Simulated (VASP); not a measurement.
Input of a VASP 6.6.1 run:

INCAR

```
ALGO = Normal
EDIFF = 1E-6
EDIFFG = -0.02
ENCUT = 600
IBRION = 2
ISIF = 3
ISMEAR = -1
LASPH = True
LCHARG = False
LREAL = False
LWAVE = False
NELM = 60
NSW = 50
PREC = Accurate
SIGMA = 0.05
```

Contents of KPOINTS:

```
k-points
0
Gamma
  8 8 8
```

The input POSCAR:

```
ScZn
1.0
    3.3500000000      0.0000000000      0.0000000000
    0.0000000000      3.3500000000      0.0000000000
    0.0000000000      0.0000000000      3.3500000000
Sc Zn
1 1
Direct
    0.0000000000      0.0000000000      0.0000000000
    0.5000000000      0.5000000000      0.5000000000
```

Potentials or basis: VASP PAW LDA potentials, release 64 (Sc_sv, Zn).

The run is started by

```sh
$ cat potpaw_LDA.64/Sc_sv/POTCAR potpaw_LDA.64/Zn/POTCAR > POTCAR
$ mpirun -np 1 vasp_std > vasp.out
```

(1) Estimate the relaxed volume.

(2) Estimate the relaxed cell.

Results:

(1) 17.35 Å³/atom.

(2) a = 3.262 Å, b = 3.262 Å, c = 3.262 Å, α = 90.00°, β = 90.00°, γ = 90.00°.

The LDA cell relaxation behind this (2 atoms in its input) took 1.7 min (wall time) on one MPI rank of AMD EPYC 7R13. The host was shared with other jobs.
